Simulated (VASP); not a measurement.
# A VASP study of MnSb (PBE + U): structure first, properties next, part 2 of 3

Aim: relax MnSb, then compute properties on the relaxed cell. The start is a cell from a database of measured crystal structures.

VASP 6.6.1, plane waves and PAW; the level of theory is named at each step.

Still holding for the runs below: The magnetic order is the lowest of the few collinear ones that converged above; longer or canted patterns were not tried. A U on the itinerant d states of such a compound is hard to justify; it moves the bands at the Fermi level and favours large moments.

So far, pressure (GPa): step 2 (magnetic order: ferromagnetic) 7.32; step 5 (magnetic order: antiferromagnetic, q = (1/2, 1/2, 1/2)) 7.32; step 6 (magnetic order: antiferromagnetic, q = (1/2, 1/2, 0)) 7.23; step 8 (relaxing cell and atoms (PBE + U)) -0.0528; step 9 (second relaxation) 0.0232.

The database entry behind the starting cell differs from later determinations by our own check (a about 0.5 % long), so it need not match the best structure at ambient conditions.

**10. Single point with fields (PBE + U)**

A single point on the relaxed cell gives a clean self-consistent state, with density, ELF and potential written out.

The input, INCAR:

```
SYSTEM = MnSb
PREC = Accurate
ENCUT = 400
EDIFF = 1E-06
NELM = 100
ISMEAR = 0
SIGMA = 0.05
LREAL = .FALSE.
ALGO = Normal
GGA = PE
NBANDS = 31
ISPIN = 2
MAGMOM = 4.21 4.21 -0.19 -0.19
LDAU = .TRUE.
LDAUTYPE = 2
LDAUL = 2 -1
LDAUU = 4 0
LDAUJ = 0 0
LDAUPRINT = 1
LASPH = .TRUE.
LMAXMIX = 4
LORBIT = 11
LWAVE = .FALSE.
LCHARG = .TRUE.
ISIF = 2
LELF = .TRUE.
LVHAR = .TRUE.
```

The input, POSCAR:

```
MnSb
1.0
    4.2740251999      0.0000000000      0.0000000000
   -2.1370125999      3.7014143995      0.0000000000
    0.0000000000      0.0000000000      6.0776023387
Mn Sb
2 2
Direct
    0.0000000000      0.0000000000      0.0000000000
    0.0000000000      0.0000000000      0.5000000000
    0.3333333333      0.6666666667      0.2500000000
    0.6666666667      0.3333333333      0.7500000000
```

The input, KPOINTS:

```
Automatic mesh
0
Gamma
6 6 4
0 0 0
```

The projector-augmented-wave data sets are Mn_pv and Sb (PBE family, release 64).

On the command line:

```bash
$ mpirun -np 8 vasp_std
```

It took 14 s on 8 MPI ranks of Intel Xeon 6975P-C (Granite Rapids), shared host; peak memory 1 GiB; 1.8 min of CPU time.

With spin, VASP writes an ELF for each channel.

This step gave:

| Quantity | Value |
| --- | --- |
| SCF cycles | 15 |
| bands | 32 |
| pressure | 0.01981 GPa |

Valence electrons inside each PAW sphere by angular momentum. Sphere charges, by row:

```
atom  s (e)  p (e)  d (e)  tot (e)
 Mn1  0.272  6.195  4.888    11.36
 Mn2  0.272  6.195  4.888    11.36
 Sb3  1.156  1.277  0.025    2.458
 Sb4  1.156  1.277  0.025    2.458
```

Spin density in the ac plane at fractional y = 0.000, with atoms of Mn within 0.2 Å of it.

Values in e/Å³, 19 rows by 14 columns, each cell a mean:
```
4.8 2.8 0.7 0.2 0.0 0.0 0.0 0.0 0.0 0.0 0.1 0.2 1.4 3.6
1.7 1.0 0.3 0.1 0.0 0.0 0.0 0.0 0.0 0.0 0.0 0.1 0.5 1.3
0.3 0.2 0.1 0.0 0.0 0.0 0.0 0.0 0.0 0.0 0.0 0.0 0.1 0.2
0.1 0.0 0.0 0.0 0.0 0.0 0.0 0.0 0.0 0.0 0.0 0.0 0.0 0.1
0.0 0.0 0.0 0.0 0.0 0.0 0.0 0.0 0.0 0.0 0.0 0.0 0.0 0.0
0.1 0.1 0.0 0.0 0.0 0.0 0.0 0.0 0.0 0.0 0.0 0.0 0.0 0.1
0.4 0.2 0.1 0.0 0.0 0.0 0.0 0.0 0.0 0.0 0.0 0.1 0.1 0.3
1.8 1.1 0.3 0.1 0.0 0.0 0.0 0.0 0.0 0.0 0.0 0.1 0.5 1.3
5.3 3.2 0.8 0.2 0.0 0.0 0.0 0.0 0.0 0.0 0.1 0.3 1.5 4.1
6.1 3.7 0.9 0.2 0.1 0.0 0.0 0.0 0.0 0.0 0.1 0.3 1.8 4.6
3.2 1.9 0.5 0.1 0.0 0.0 0.0 0.0 0.0 0.0 0.1 0.2 0.9 2.4
0.6 0.4 0.1 0.1 0.0 0.0 0.0 0.0 0.0 0.0 0.0 0.1 0.2 0.5
0.1 0.1 0.0 0.0 0.0 0.0 0.0 0.0 0.0 0.0 0.0 0.0 0.1 0.1
0.0 0.0 0.0 0.0 0.0 0.0 0.0 0.0 0.0 0.0 0.0 0.0 0.0 0.0
0.0 0.0 0.0 0.0 0.0 0.0 0.0 0.0 0.0 0.0 0.0 0.0 0.0 0.0
0.1 0.1 0.1 0.0 0.0 0.0 0.0 0.0 0.0 0.0 0.0 0.0 0.1 0.1
0.8 0.5 0.2 0.1 0.0 0.0 0.0 0.0 0.0 0.0 0.0 0.1 0.3 0.6
3.6 2.1 0.5 0.1 0.0 0.0 0.0 0.0 0.0 0.0 0.1 0.2 1.0 2.7
6.3 3.8 1.0 0.2 0.1 0.0 0.0 0.0 0.0 0.0 0.1 0.3 1.8 4.8
```
Columns run along a (4.3 Å), rows up along c (6.1 Å). Atoms in or near the plane, at fractional coordinates: Mn at (0.00, 0.00), Mn at (0.00, 0.50).

ELF of up spins in the ac plane at fractional y = 0.000, with atoms of Mn within 0.2 Å of it. It is the smooth field of the valence electrons, not physical close to the nuclei.

Values, 19 rows by 14 columns, each cell a mean:
```
0.06 0.19 0.30 0.22 0.21 0.26 0.27 0.27 0.27 0.24 0.20 0.25 0.28 0.13
0.26 0.29 0.25 0.20 0.25 0.34 0.39 0.40 0.38 0.31 0.22 0.21 0.28 0.28
0.25 0.22 0.19 0.23 0.34 0.47 0.54 0.56 0.53 0.42 0.29 0.20 0.20 0.24
0.18 0.18 0.22 0.31 0.44 0.58 0.64 0.66 0.63 0.53 0.39 0.27 0.20 0.18
0.20 0.21 0.25 0.34 0.48 0.61 0.66 0.68 0.65 0.57 0.43 0.30 0.23 0.20
0.18 0.18 0.21 0.30 0.43 0.57 0.63 0.65 0.62 0.52 0.38 0.26 0.19 0.18
0.26 0.24 0.19 0.22 0.33 0.46 0.53 0.54 0.51 0.41 0.29 0.20 0.21 0.25
0.26 0.29 0.26 0.20 0.25 0.33 0.38 0.39 0.37 0.30 0.22 0.21 0.28 0.28
0.04 0.16 0.30 0.22 0.20 0.25 0.26 0.25 0.26 0.24 0.19 0.26 0.27 0.10
0.02 0.13 0.30 0.23 0.20 0.24 0.24 0.24 0.24 0.23 0.19 0.26 0.26 0.07
0.16 0.25 0.29 0.21 0.22 0.29 0.31 0.32 0.31 0.27 0.20 0.23 0.29 0.22
0.29 0.27 0.21 0.20 0.29 0.41 0.48 0.49 0.46 0.37 0.26 0.19 0.24 0.28
0.20 0.19 0.19 0.27 0.39 0.53 0.60 0.61 0.59 0.48 0.34 0.23 0.19 0.19
0.19 0.20 0.24 0.33 0.48 0.60 0.66 0.68 0.65 0.56 0.42 0.30 0.22 0.20
0.19 0.20 0.24 0.33 0.47 0.60 0.66 0.67 0.64 0.55 0.41 0.29 0.22 0.19
0.20 0.19 0.19 0.26 0.38 0.53 0.59 0.61 0.58 0.48 0.34 0.23 0.18 0.19
0.29 0.28 0.22 0.20 0.28 0.39 0.45 0.46 0.44 0.35 0.24 0.19 0.25 0.29
0.14 0.24 0.29 0.21 0.22 0.28 0.31 0.31 0.30 0.26 0.20 0.24 0.29 0.20
0.01 0.12 0.30 0.23 0.20 0.24 0.24 0.23 0.24 0.23 0.19 0.27 0.26 0.06
```
Columns run along a (4.3 Å), rows up along c (6.1 Å). Atoms in or near the plane, at fractional coordinates: Mn at (0.00, 0.00), Mn at (0.00, 0.50).

Valence density in the ac plane at fractional y = 0.000, with atoms of Mn within 0.2 Å of it. It is the smooth field of the valence electrons, not physical close to the nuclei.

Values in e/Å³, 19 rows by 14 columns, each cell a mean:
```
12  8  2  0  0  0  0  0  0  0  0  1  4 10
 5  3  1  0  0  0  0  0  0  0  0  0  1  3
 1  0  0  0  0  0  0  0  0  0  0  0  0  0
 0  0  0  0  0  0  0  0  0  0  0  0  0  0
 0  0  0  0  0  0  0  0  0  0  0  0  0  0
 0  0  0  0  0  0  0  0  0  0  0  0  0  0
 1  1  0  0  0  0  0  0  0  0  0  0  0  1
 5  3  1  0  0  0  0  0  0  0  0  0  1  4
14  9  2  0  0  0  0  0  0  0  0  1  4 11
15 10  2  0  0  0  0  0  0  0  0  1  5 12
 9  5  1  0  0  0  0  0  0  0  0  0  2  7
 2  1  0  0  0  0  0  0  0  0  0  0  1  1
 0  0  0  0  0  0  0  0  0  0  0  0  0  0
 0  0  0  0  0  0  0  0  0  0  0  0  0  0
 0  0  0  0  0  0  0  0  0  0  0  0  0  0
 0  0  0  0  0  0  0  0  0  0  0  0  0  0
 2  1  0  0  0  0  0  0  0  0  0  0  1  2
10  6  1  0  0  0  0  0  0  0  0  0  3  7
16 10  3  0  0  0  0  0  0  0  0  1  5 13
```
Columns run along a (4.3 Å), rows up along c (6.1 Å). Atoms in or near the plane, at fractional coordinates: Mn at (0.00, 0.00), Mn at (0.00, 0.50).

In this run the pressure is 0.02 GPa, small enough to go on.

**11. Bands along the symmetry lines (PBE + U)**

The mesh alone shows little of the dispersion and can miss band extrema, so KPOINTS_OPT adds a path through the symmetry points after the self-consistent cycle.

Changes to INCAR since step 10:

```diff
@@ -10,5 +10,5 @@
 GGA = PE
-NBANDS = 31
+NBANDS = 39
 ISPIN = 2
-MAGMOM = 4.21 4.21 -0.19 -0.19
+MAGMOM = 4.328 4.328 -0.205 -0.205
 LDAU = .TRUE.
@@ -23,5 +23,3 @@
 LWAVE = .FALSE.
-LCHARG = .TRUE.
-ISIF = 2
-LELF = .TRUE.
-LVHAR = .TRUE.
+LCHARG = .FALSE.
+KPAR = 8
```

POSCAR is that of step 10.

KPOINTS is that of step 10.

The input, KPOINTS_OPT:

```
Line mode
16
Line-mode
Reciprocal
  0.00000000   0.00000000   0.00000000 GAMMA
  0.50000000   0.00000000   0.00000000 M

  0.50000000   0.00000000   0.00000000 M
  0.33333333   0.33333333   0.00000000 K

  0.33333333   0.33333333   0.00000000 K
  0.00000000   0.00000000   0.00000000 GAMMA

  0.00000000   0.00000000   0.00000000 GAMMA
  0.00000000   0.00000000   0.50000000 A

  0.00000000   0.00000000   0.50000000 A
  0.50000000   0.00000000   0.50000000 L

  0.50000000   0.00000000   0.50000000 L
  0.33333333   0.33333333   0.50000000 H

  0.33333333   0.33333333   0.50000000 H
  0.00000000   0.00000000   0.50000000 A

  0.50000000   0.00000000   0.50000000 L
  0.50000000   0.00000000   0.00000000 M

  0.33333333   0.33333333   0.00000000 K
  0.33333333   0.33333333   0.50000000 H
```

On the command line:

```bash
$ mpirun -np 8 vasp_std
```

Run time: 63 s. Hardware: 8 MPI ranks; peak memory 2.6 GiB; 8.1 min of CPU time.

Spin-orbit coupling is off here; with elements this heavy it splits and shifts levels by tenths of an eV or more.

This step gave:

```yaml
bands: 39
pressure: 0.02298 GPa
```

Spin up. Electronic bands along the path, in eV, zero at the Fermi level; # counts the bands kept:

```
          point    #13    #14    #15    #16    #17    #18   #19   #20
              Γ  -2.98   0.49   0.49   1.41   1.41   2.34  2.76  2.96
0.53 of the way  -2.87  -2.83  -1.08  -0.79   1.34   2.07  3.49  4.22
              M  -2.94  -2.87  -2.44  -1.87  -0.48   2.11  2.90  3.83
0.53 of the way  -3.81  -2.59  -2.02  -1.44  -0.54   0.37  1.96  4.23
              K  -4.27  -2.11  -1.16  -1.16  -0.99  -0.99  1.16  6.13
0.47 of the way  -3.15  -2.78  -2.24   0.40   0.46   1.17  2.92  4.55
              Γ  -2.98   0.49   0.49   1.41   1.41   2.34  2.76  2.96
0.47 of the way  -2.72   0.69   0.69   0.90   1.37   1.37  3.02  3.67
              A  -1.26  -1.26   1.13   1.13   1.13   1.13  3.67  3.67
0.53 of the way  -2.35  -2.35  -0.04  -0.04   0.18   0.18  3.36  3.36
              L  -4.09  -4.09  -0.37  -0.37   0.34   0.34  3.30  3.30
0.47 of the way  -4.01  -4.01  -1.85  -1.85   1.57   1.57  3.86  3.86
              H  -3.99  -3.99  -2.97  -2.97   2.18   2.18  4.89  4.89
0.47 of the way  -2.46  -2.46  -1.29  -1.29   0.87   0.87  4.34  4.34
              A  -1.26  -1.26   1.13   1.13   1.13   1.13  3.67  3.67
      jump to L  -4.09  -4.09  -0.37  -0.37   0.34   0.34  3.30  3.30
0.53 of the way  -3.70  -3.57  -1.49  -1.26   0.56   1.15  2.43  3.18
              M  -2.94  -2.87  -2.44  -1.87  -0.48   2.11  2.90  3.83
      jump to K  -4.27  -2.11  -1.16  -1.16  -0.99  -0.99  1.16  6.13
0.53 of the way  -4.19  -3.08  -2.48  -2.48   0.89   0.89  2.71  6.22
              H  -3.99  -3.99  -2.97  -2.97   2.18   2.18  4.89  4.89
```

Of the projections kept (Mn, Sb), the largest for each band there; the rest of the weight can lie on other orbitals:

```
point      #13      #14      #15      #16      #17      #18      #19      #20
    Γ  Mn 0.89  Sb 0.77  Sb 0.77  Sb 0.65  Sb 0.65  Sb 0.95  Sb 0.57  Mn 0.54
    M  Sb 0.70  Mn 0.73  Sb 0.78  Sb 0.76  Mn 0.68  Sb 0.70  Mn 0.68  Sb 0.53
    K  Mn 1.00  Sb 0.62  Sb 0.60  Sb 0.60  Sb 0.52  Sb 0.52  Mn 0.90  Sb 0.62
    Γ  Mn 0.89  Sb 0.77  Sb 0.77  Sb 0.65  Sb 0.65  Sb 0.95  Sb 0.57  Mn 0.54
    A  Sb 0.69  Sb 0.69  Sb 0.70  Sb 0.70  Sb 0.70  Sb 0.70  Mn 0.59  Mn 0.59
    L  Mn 0.87  Mn 0.87  Sb 0.61  Sb 0.61  Sb 0.60  Sb 0.60  Sb 0.53  Sb 0.53
```

Spin down. The electronic bands at the labelled points (eV, zero at the Fermi level; # counts the bands kept):

```
          point     #5     #6     #7     #8    #9   #10   #11   #12
              Γ  -1.57   0.44   0.44   0.68  1.52  1.52  1.80  1.80
0.53 of the way  -2.11  -1.75  -0.69  -0.21  0.69  2.04  2.08  2.42
              M  -2.48  -1.89  -1.76  -1.18  0.29  2.04  2.24  2.26
0.53 of the way  -2.65  -2.31  -1.70  -1.59  1.21  1.79  2.24  2.35
              K  -2.82  -2.00  -1.90  -1.90  1.42  1.63  2.25  2.25
0.47 of the way  -2.91  -1.77  -1.05  -0.46  1.12  2.11  2.20  2.38
              Γ  -1.57   0.44   0.44   0.68  1.52  1.52  1.80  1.80
0.47 of the way  -1.41  -0.06  -0.06   0.41  1.25  1.64  1.64  2.26
              A  -0.87  -0.87  -0.87  -0.87  1.77  1.77  2.03  2.03
0.53 of the way  -1.25  -1.25  -0.98  -0.98  1.56  1.56  2.20  2.20
              L  -1.51  -1.51  -1.06  -1.06  1.62  1.62  2.45  2.45
0.47 of the way  -2.55  -2.55  -0.64  -0.64  1.84  1.84  2.32  2.32
              H  -3.77  -3.77  -0.52  -0.52  2.11  2.11  2.19  2.19
0.47 of the way  -1.94  -1.94  -0.73  -0.73  1.76  1.76  2.12  2.12
              A  -0.87  -0.87  -0.87  -0.87  1.77  1.77  2.03  2.03
      jump to L  -1.51  -1.51  -1.06  -1.06  1.62  1.62  2.45  2.45
0.53 of the way  -1.99  -1.79  -1.26  -1.01  0.63  2.05  2.30  2.31
              M  -2.48  -1.89  -1.76  -1.18  0.29  2.04  2.24  2.26
      jump to K  -2.82  -2.00  -1.90  -1.90  1.42  1.63  2.25  2.25
0.53 of the way  -3.50  -2.77  -1.01  -1.01  1.81  2.01  2.26  2.26
              H  -3.77  -3.77  -0.52  -0.52  2.11  2.11  2.19  2.19
```

Of the projections kept (Mn, Sb), the largest for each band there; the rest of the weight can lie on other orbitals:

```
point       #5       #6       #7       #8       #9      #10      #11      #12
    Γ  Sb 0.52  Sb 0.85  Sb 0.85  Mn 0.95  Mn 0.96  Mn 0.96  Mn 0.97  Mn 0.97
    M  Sb 0.84  Sb 0.83  Sb 0.55  Mn 0.55  Mn 0.92  Mn 0.95  Mn 0.98  Mn 0.99
    K  Sb 0.67  Sb 0.72  Sb 0.73  Sb 0.73  Mn 0.90  Mn 0.96  Mn 0.96  Mn 0.96
    Γ  Sb 0.52  Sb 0.85  Sb 0.85  Mn 0.95  Mn 0.96  Mn 0.96  Mn 0.97  Mn 0.97
    A  Sb 0.54  Sb 0.54  Sb 0.54  Sb 0.54  Mn 0.83  Mn 0.83  Mn 0.97  Mn 0.97
    L  Sb 0.64  Sb 0.64  Sb 0.56  Sb 0.56  Mn 0.92  Mn 0.92  Mn 0.97  Mn 0.97
```

There is no gap at this level.

**12. Density of states (PBE + U)**

Here the states are counted by energy and projected on the atoms. The mesh is finer than in the run before.

Changes to INCAR since step 11:

```diff
@@ -5,3 +5,3 @@
 NELM = 100
-ISMEAR = 0
+ISMEAR = -5
 SIGMA = 0.05
@@ -25 +25,2 @@
 KPAR = 8
+NEDOS = 2001
```

POSCAR is that of step 11.

The input, KPOINTS:

```
Automatic mesh
0
Gamma
9 9 6
0 0 0
```

On the command line:

```bash
$ mpirun -np 8 vasp_std
```

It took 35 s on 8 MPI ranks; peak memory 2.6 GiB.

With tetrahedra the forces and stress of a metal are not exact derivatives of the energy.

This step gave:

```yaml
irreducible_k_points: 48
free_energy_toten: -22.47 eV
fermi_energy: 6.655 eV
pressure: -0.1293 GPa
moment_of_the_cell_from_the_last_line_of_the_log: 8.136 μB
dos_at_the_fermi_level: 1.182 states/eV/cell
```

The density of states has structure finer than the step of the table below, so its rows give means over 1 eV, whole bins alone (the curve runs from -12.0 to 4.41 eV). Peaks (eV: height): total down -8.9: 2.32, 2.1: 8.54, 2.9: 7.82, 3.7: 3.03; total up -8.9: 3.00, -5.4: 13.2, -4.8: 12.4, -4.6: 10.3; Mn d up -5.4: 9.76, -4.8: 11.0, -4.6: 8.92; Mn d down 2.1: 6.25, 2.9: 5.88, 3.3: 2.02; Sb p up -5.4: 0.576, -5.2: 0.256, -1.2: 0.282, 1.5: 0.411.

States under -12.0 eV and over 4.4 eV are left out. Table of density of states by energy, zero at the Fermi level; means over each step; 7 of 12 lines; values in states/eV/cell:

```
energy (eV)  total down  total up  Mn d up  Mn d down  Sb p up  Sb p down  Mn s up
        -11      0.0926    0.0601        0          0   1.7e-4     3.0e-4  0.00420
        -10       0.584     0.483  0.00477    0.00163  0.00291    0.00334   0.0229
         -9        1.33      1.45   0.0858     0.0171  0.00400    0.00387   0.0180
         -8           0   0.00974   3.4e-4          0   8.2e-6          0   3.6e-5
         -7           0         0        0          0        0          0        0
         -6           0     0.685    0.399          0   0.0419          0   0.0345
         -5       0.342      8.61     7.19    0.00671    0.193     0.0693   0.0515
         -4        1.06      1.39    0.872     0.0309   0.0838      0.236   0.0603
         -3        1.02      1.01    0.272     0.0487    0.156      0.251   0.0603
         -2        1.64     0.997    0.151      0.176    0.208      0.448   0.0350
         -1        1.69     0.979    0.122      0.344    0.240      0.463   0.0180
          0       0.275     0.957    0.115     0.0774    0.259     0.0605   0.0250
          1       0.846      1.08    0.127      0.469    0.349     0.0280   0.0216
          2        4.28     0.412   0.0385       3.03    0.132     0.0488   0.0265
          3        3.70     0.723   0.0357       2.72   0.0776      0.131    0.118
```

The finer mesh and the other smearing move the Fermi level by +0.13 eV from the 6×6×4 run, one measure of the sampling error in the zero of the bands above. Of the states within 0.3 eV of the Fermi level, the largest shares in the PAW spheres are Sb p 26 % and Mn d 15 %. The rest lies in smaller channels or between the spheres.

**13. Volume scan with PBE + U, volume scale 0.94**

An equation of state needs energies on both sides of the minimum, all on one mesh and cutoff.

Changes to INCAR since step 12:

```diff
@@ -5,3 +5,3 @@
 NELM = 100
-ISMEAR = -5
+ISMEAR = 0
 SIGMA = 0.05
@@ -10,3 +10,3 @@
 GGA = PE
-NBANDS = 39
+NBANDS = 31
 ISPIN = 2
@@ -25,2 +25,2 @@
 KPAR = 8
-NEDOS = 2001
+ISIF = 2
```

The input, POSCAR:

```
MnSb
1.0
    4.1867757141      0.0000000000      0.0000000000
   -2.0933878570      3.6258541283      0.0000000000
    0.0000000000      0.0000000000      5.9535348253
Mn Sb
2 2
Direct
    0.0000000000      0.0000000000      0.0000000000
    0.0000000000      0.0000000000      0.5000000000
    0.3333333333      0.6666666667      0.2500000000
    0.6666666667      0.3333333333      0.7500000000
```

The input, KPOINTS:

```
Automatic mesh
0
Gamma
6 6 4
0 0 0
```

On the command line:

```bash
$ mpirun -np 8 vasp_std
```

Wall time 19 s (8 MPI ranks); peak memory 1.9 GiB; 2.4 min of CPU time.

The scan keeps the cell's shape and the fractional positions fixed.

This step gave:

```
bands                                             : 31
irreducible k-points                              : 21
free energy (TOTEN)                               : -22.37 eV
energy at zero smearing                           : -22.37 eV
Fermi energy                                      : 7.207 eV
pressure                                          : 3.756 GPa
moment of the cell, from the last line of the log : 8.159 μB
```

Spin moment in the PAW sphere by atom:

```
atom  spin moment in the PAW sphere (μB)
 Mn1                                4.26
 Mn2                                4.26
 Sb3                               -0.20
 Sb4                               -0.20
```

The pressure here is 3.76 GPa.

**14. Volume scan with PBE + U, volume scale 0.96**

INCAR is that of step 13.

The input, POSCAR:

```
MnSb
1.0
    4.2162610216      0.0000000000      0.0000000000
   -2.1081305107      3.6513891537      0.0000000000
    0.0000000000      0.0000000000      5.9954625083
Mn Sb
2 2
Direct
    0.0000000000      0.0000000000      0.0000000000
    0.0000000000      0.0000000000      0.5000000000
    0.3333333333      0.6666666667      0.2500000000
    0.6666666667      0.3333333333      0.7500000000
```

KPOINTS is that of step 13.

On the command line:

```bash
$ mpirun -np 8 vasp_std
```

Elapsed: 18 s, on 8 MPI ranks; peak memory 1.9 GiB; 2.2 min of CPU time.

Numbers from this step:

```yaml
free_energy_toten: -22.41 eV
energy_at_zero_smearing: -22.41 eV
fermi_energy: 6.958 eV
pressure: 2.405 GPa
moment_of_the_cell_from_the_last_line_of_the_log: 8.211 μB
```

The pressure falls from 3.76 to 2.41 GPa.

The run ends at a pressure of 2.41 GPa.

**15. Volume scan with PBE + U, volume scale 0.98**

INCAR is that of step 14.

The input, POSCAR:

```
MnSb
1.0
    4.2453396027      0.0000000000      0.0000000000
   -2.1226698013      3.6765719436      0.0000000000
    0.0000000000      0.0000000000      6.0368118322
Mn Sb
2 2
Direct
    0.0000000000      0.0000000000      0.0000000000
    0.0000000000      0.0000000000      0.5000000000
    0.3333333333      0.6666666667      0.2500000000
    0.6666666667      0.3333333333      0.7500000000
```

KPOINTS is that of step 14.

On the command line:

```bash
$ mpirun -np 8 vasp_std
```

The job ended after 14 s (8 MPI ranks; peak memory 2 GiB).

The pressure falls from 2.41 to 1.18 GPa.

The run ends at a pressure of 1.18 GPa.

**16. Volume scan with PBE + U, volume scale 1**

INCAR is that of step 15.

The input, POSCAR:

```
MnSb
1.0
    4.2740251999      0.0000000000      0.0000000000
   -2.1370125999      3.7014143995      0.0000000000
    0.0000000000      0.0000000000      6.0776023387
Mn Sb
2 2
Direct
    0.0000000000      0.0000000000      0.0000000000
    0.0000000000      0.0000000000      0.5000000000
    0.3333333333      0.6666666667      0.2500000000
    0.6666666667      0.3333333333      0.7500000000
```

KPOINTS is that of step 15.

On the command line:

```bash
$ mpirun -np 8 vasp_std
```

Wall time 15 s (8 MPI ranks); peak memory 2 GiB.

The pressure falls from 1.18 to 0.02 GPa.

The run ends at a pressure of 0.02 GPa.

**17. Volume scan with PBE + U, volume scale 1.02**

INCAR is that of step 16.

The input, POSCAR:

```
MnSb
1.0
    4.3023308275      0.0000000000      0.0000000000
   -2.1511654137      3.7259277920      0.0000000000
    0.0000000000      0.0000000000      6.1178525338
Mn Sb
2 2
Direct
    0.0000000000      0.0000000000      0.0000000000
    0.0000000000      0.0000000000      0.5000000000
    0.3333333333      0.6666666667      0.2500000000
    0.6666666667      0.3333333333      0.7500000000
```

KPOINTS is that of step 16.

On the command line:

```bash
$ mpirun -np 8 vasp_std
```

Run time: 19 s. Hardware: 8 MPI ranks; peak memory 2 GiB.

The pressure falls from 0.02 to -1.03 GPa.

The run ends at a pressure of -1.03 GPa.

**18. Volume scan with PBE + U, volume scale 1.04**

INCAR is that of step 17.

The input, POSCAR:

```
MnSb
1.0
    4.3302688234      0.0000000000      0.0000000000
   -2.1651344117      3.7501228063      0.0000000000
    0.0000000000      0.0000000000      6.1575799621
Mn Sb
2 2
Direct
    0.0000000000      0.0000000000      0.0000000000
    0.0000000000      0.0000000000      0.5000000000
    0.3333333333      0.6666666667      0.2500000000
    0.6666666667      0.3333333333      0.7500000000
```

KPOINTS is that of step 17.

On the command line:

```bash
$ mpirun -np 8 vasp_std
```

Elapsed: 14 s, on 8 MPI ranks; peak memory 2 GiB; 1.8 min of CPU time.

The pressure falls from -1.03 to -1.97 GPa.

The run ends at a pressure of -1.97 GPa.

(Part 2 of 3 ends here.)

[Lines on the potential files, build, host, timing and source positions are cut from VASP's logs without a mark.]

[Logs are printed without paths, hosts, clocks, repeated set-up lines and the standing remarks that a program may print on its own settings, such as how far it seeks lower states.]

[Hosts, paths, dates, database ids (printed as entryN), source tags and the programs' standing remarks are cut or masked in the printed files.]

[A measured line is paired with the nearest computed mode of its activity, which favours agreement.]

[In band tables of VASP the shares of atoms and orbitals are scaled to a sum of 1 inside the atoms' spheres.]
